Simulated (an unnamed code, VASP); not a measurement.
# Cross-check of SnC2 between VASP and the unnamed code

One calculation is typed for both programs; each brings its own data sets and cutoff. How far apart do they land? The cell is invented: As first built, before any earlier steps moved the atoms (in the runner's words): it takes the CaC2 structure with some of its atoms replaced by other elements, volume scaled by an estimate. It may not be a known or stable phase. The cell is taken from a series of VASP runs on this material, whose earlier steps may have relaxed, scaled or displaced it; both programs get it as it stands.

Method: plane waves, with VASP 6.6.1 beside it; band structure at HSE06, in the unnamed code.

## 1. The structure

It takes space group R-3m (No. 166, trigonal). The conventional cell has a = 3.476 Å, b = 3.476 Å, c = 11.752 Å, α = 90.00°, β = 90.00°, γ = 120.00°. Nearest to Sn lie 6 C at 2.39 Å. Nearest to C lie 1 C at 1.33 Å and 3 Sn at 2.39 Å. As first built, before any earlier steps moved the atoms (in the runner's words): sites of the CaC2 structure (space group 166) filled with other elements, volume scaled by an estimate. Farther neighbours are not listed.

As a file:

```xyz
3
Lattice="1.7381 1.0035 3.9172 -1.7381 1.0035 3.9172 0.0000 -2.0070 3.9172" Properties=species:S:1:pos:R:3 pbc="T T T"
Sn    0.0000    0.0000    0.0000
C     0.0000    0.0000    6.5386
C     0.0000    0.0000    5.2130
```

## 2. VASP: band structure, HSE06

With cell and atoms fixed, the geometry can't cause a difference; cores, projectors, grids and the points listed under the comparison can.

Lines of VASP's logs that name or quote its potential files are left out.

The run reads the wave functions of an earlier VASP run, which isn't shown here.

The input, INCAR:

```
SYSTEM = SnC2
PREC = Accurate
ENCUT = 520
EDIFF = 1E-06
NELM = 100
ISMEAR = 0
SIGMA = 0.02
LREAL = .FALSE.
ALGO = Normal
LHFCALC = .TRUE.
AEXX = 0.25
GGA = PE
HFSCREEN = 0.2
LASPH = .TRUE.
PRECFOCK = Fast
LORBIT = 11
LWAVE = .FALSE.
LCHARG = .FALSE.
KPAR = 4
```

The input, POSCAR:

```
SnC2
1.0
    1.7380881437      1.0034856749      3.9172199619
   -1.7380881437      1.0034856749      3.9172199619
    0.0000000000     -2.0069713498      3.9172199619
Sn C
1 2
Direct
    0.0000000000      0.0000000000      0.0000000000
    0.5564020805      0.5564020805      0.5564020805
    0.4435979195      0.4435979195      0.4435979195
```

The input, KPOINTS:

```
Automatic mesh
0
Gamma
5 5 5
0 0 0
```

The input, KPOINTS_OPT:

```
Line mode
10
Line-mode
Reciprocal
  0.00000000   0.00000000   0.00000000 GAMMA
  0.50000000   0.00000000   0.00000000 L

  0.50000000   0.00000000   0.00000000 L
  0.50000000   0.21041638  -0.21041638 B1

  0.78958362   0.50000000   0.21041638 B
  0.50000000   0.50000000   0.50000000 Z

  0.50000000   0.50000000   0.50000000 Z
  0.00000000   0.00000000   0.00000000 GAMMA

  0.00000000   0.00000000   0.00000000 GAMMA
  0.35520819   0.00000000  -0.35520819 X

  0.64479181   0.35520819   0.00000000 Q
  0.50000000   0.50000000   0.00000000 F

  0.50000000   0.50000000   0.00000000 F
  0.64479181   0.64479181   0.21041638 P1

  0.64479181   0.64479181   0.21041638 P1
  0.50000000   0.50000000   0.50000000 Z

  0.50000000   0.00000000   0.00000000 L
  0.78958362   0.35520819   0.35520819 P
```

The projector-augmented-wave data sets are Sn_d and C (PBE family, release 64).

The run is started by

```
mpirun -np 4 vasp_std
```

Numbers of over 12 decimals in the logs are rounded to 6 here.

The program printed:

```text
[banner, memory and clock lines left out]
running    4 mpi-ranks, on    1 nodes
 distrk:  each k-point on    1 cores,    4 groups
 distr:  one band on    1 cores,    1 groups

 POSCAR found type information on POSCAR SnC
 POSCAR found :  2 types and       3 ions
 LDA part: xc-table for (Slater+PW92), standard interpolation
 found WAVECAR, reading the header
 POSCAR, INCAR and KPOINTS ok, starting setup
 FFT: planning ... GRIDC
 FFT: planning ... GRID_SOFT
 FFT: planning ... GRID
 reading WAVECAR
 the WAVECAR file was read successfully
 initial charge from wavefunction
 entering main loop
       N       E                     dE             d eps       ncg     rms          rms(c)
DAV:   1    -0.224674368262E+02   -0.22467E+02   -0.57968E-01   710   0.781E+00    0.987E-01
DAV:   2    -0.224703637337E+02   -0.29269E-02   -0.23826E-02   738   0.127E+00    0.622E-01
DAV:   3    -0.224697516531E+02    0.61208E-03   -0.29924E-03   761   0.461E-01    0.370E-01
DAV:   4    -0.224695673351E+02    0.18432E-03   -0.33604E-04   739   0.146E-01    0.224E-01
DAV:   5    -0.224694904492E+02    0.76886E-04   -0.84055E-05   846   0.848E-02    0.135E-01
DAV:   6    -0.224694703264E+02    0.20123E-04   -0.26923E-05   823   0.460E-02    0.800E-02
DAV:   7    -0.224694648834E+02    0.54430E-05   -0.57437E-06   768   0.222E-02    0.474E-02
DAV:   8    -0.224694634547E+02    0.14286E-05   -0.14294E-06   551   0.121E-02    0.284E-02
DAV:   9    -0.224694632292E+02    0.22553E-06   -0.74440E-07   467   0.898E-03
   1 F= -.22469463E+02 E0= -.22469293E+02  d E =-.340286E-03
 Start KPOINTS_OPT (optional k-point list driver)
k-point batch [1-19\90]
       N       E                     dE             ncg
DAV:   1     0.529594789644E+03   -0.11986E+05      591
DAV:   2    -0.279683784932E+04   -0.33264E+04      605
DAV:   3    -0.311081233428E+04   -0.31397E+03      654
DAV:   4    -0.312529173335E+04   -0.14479E+02      752
DAV:   5    -0.312567563292E+04   -0.38390E+00      845
DAV:   6    -0.312568661375E+04   -0.10981E-01      819
DAV:   7    -0.312568699152E+04   -0.37776E-03      862
DAV:   8    -0.312568700393E+04   -0.12408E-04      633
DAV:   9    -0.312568700437E+04   -0.44022E-06      586
[...]
k-point batch [77-90\90]
       N       E                     dE             ncg
DAV:   1     0.387977287770E+04   -0.95794E+04      434
DAV:   2     0.146616634973E+04   -0.24136E+04      476
DAV:   3     0.120883850420E+04   -0.25733E+03      504
DAV:   4     0.119819011987E+04   -0.10648E+02      511
DAV:   5     0.119794482602E+04   -0.24529E+00      639
DAV:   6     0.119793885778E+04   -0.59682E-02      572
DAV:   7     0.119793877036E+04   -0.87420E-04      590
DAV:   8     0.119793876901E+04   -0.13569E-05      406
DAV:   9     0.119793876889E+04   -0.11553E-06      406
```

OUTCAR, selected parts (step 2):

```text
ion  position               nearest neighbor table
   1  0.000  0.000  0.000-   2 2.39   2 2.39   3 2.39   3 2.39   2 2.39   3 2.39
   2  0.556  0.556  0.556-   3 1.33   1 2.39   1 2.39   1 2.39
   3  0.444  0.444  0.444-   2 1.33   1 2.39   1 2.39   1 2.39

  LATTYP: Found a trigonal (rhomboedric) cell.
 ALAT       =     4.4014254651
 COS(alpha) =     0.6881204519

 Subroutine GETGRP returns: Found 12 space group operations
 (whereof 12 operations were pure point group operations)

The static configuration has the point symmetry D_3d.

 Found     19 irreducible k-points:

   k-points           NKPTS =     19   k-points in BZ     NKDIM =    125   number of bands    NBANDS=     15

   dimension x,y,z NGX =    36 NGY =   36 NGZ =   36
   dimension x,y,z NGXF=    72 NGYF=   72 NGZF=   72

   ENCUT  =  520.0 eV  38.22 Ry    6.18 a.u.   8.18  8.18  8.18*2*pi/ulx,y,z

   NELECT =      22.0000    total number of electrons

 k-points in reciprocal lattice and weights: Automatic mesh
   0.00000000  0.00000000  0.00000000       0.008
   0.20000000  0.00000000  0.00000000       0.048
   0.40000000 -0.00000000 -0.00000000       0.048
   0.20000000  0.20000000  0.00000000       0.048
   0.40000000  0.20000000 -0.00000000       0.096
  -0.40000000  0.20000000  0.00000000       0.096
  -0.20000000  0.20000000  0.00000000       0.048
   0.40000000  0.40000000 -0.00000000       0.048
  -0.40000000  0.40000000  0.00000000       0.048
[...]
0.40000000  0.40000000  0.40000000       0.016
  -0.40000000  0.40000000  0.40000000       0.048

  exchange ACFDT corr.  =         0.00000000  see jH, gK, PRB 81, 115126

 average (electrostatic) potential at core
       1 -93.5793       2 -43.7782       3 -43.7782

 E-fermi :   6.8710

 k-point     1 :       0.0000    0.0000    0.0000
  band No.  band energies     occupation
    ...
      6     -10.3767      2.00000
      7      -2.6474      2.00000
      8      -0.9244      2.00000
      9       4.0506      2.00000
     10       4.0506      2.00000
     11      11.0022      0.00000
     12      11.0022      0.00000
     13      11.2639      0.00000
     14      13.2443      0.00000
     15      14.9642      0.00000

 k-point     2 :       0.2000    0.0000    0.0000
  band No.  band energies     occupation
    ...
      6      -9.9683      2.00000
      7      -2.8075      2.00000
      8      -0.2207      2.00000
      9       2.7780      2.00000
     10       4.0116      2.00000
     11       8.4122      0.00000
     12       9.2052      0.00000
     13      10.7571      0.00000
     14      13.5849      0.00000
     15      16.0382      0.00000

 k-point     3 :       0.4000   -0.0000   -0.0000
  band No.  band energies     occupation
    ...
      7      -2.8726      2.00000
      8       0.5107      2.00000
      9       1.0551      2.00000
     10       4.0457      2.00000
     11       6.5368      2.00000
     12       7.3836      0.00000
     13       9.2257      0.00000
     14      12.7783      0.00000
     15      15.7758      0.00000

  energy-cutoff  :      520.00
  volume of cell :       40.99
      direct lattice vectors                 reciprocal lattice vectors
     1.738088144  1.003485675  3.917219962     0.287672407  0.166087739  0.085094362
    -1.738088144  1.003485675  3.917219962    -0.287672407  0.166087739  0.085094362
     0.000000000 -2.006971350  3.917219962     0.000000000 -0.332175478  0.085094362

 POSITION                                       TOTAL-FORCE (eV/Angst)
 -----------------------------------------------------------------------------------
      0.00000      0.00000      0.00000         0.000000     -0.000000      0.000000
      0.00000      0.00000      6.53865         0.000000      0.000000     -0.577540
      0.00000      0.00000      5.21301         0.000000      0.000000      0.577540
 -----------------------------------------------------------------------------------
    total drift:                                0.000000     -0.000000     -0.000000

  FREE ENERGIE OF THE ION-ELECTRON SYSTEM (eV)
  ---------------------------------------------------
  free  energy   TOTEN  =       -22.4694632292 eV

  energy  without entropy=      -22.4691229428  energy(sigma->0) =      -22.46929309

 total charge
# of ion       s       p       d       tot
------------------------------------------
    1        1.166   0.992  10.112  12.270
    2        0.903   1.545   0.000   2.448
    3        0.903   1.545   0.000   2.448
--------------------------------------------------
tot          2.973   4.082  10.112  17.167

[... 3 further parts left out ...]
```

[end of part 1 of 2]

[Lines on the potential files, build, host, timing and source positions are cut from VASP's logs without a mark.]

[Logs are printed without paths, hosts, clocks, repeated set-up lines and the standing remarks that a program may print on its own settings, such as how far it seeks lower states.]

[Hosts, paths, dates, database ids (printed as entryN), source tags and the programs' standing remarks are cut or masked in the printed files.]
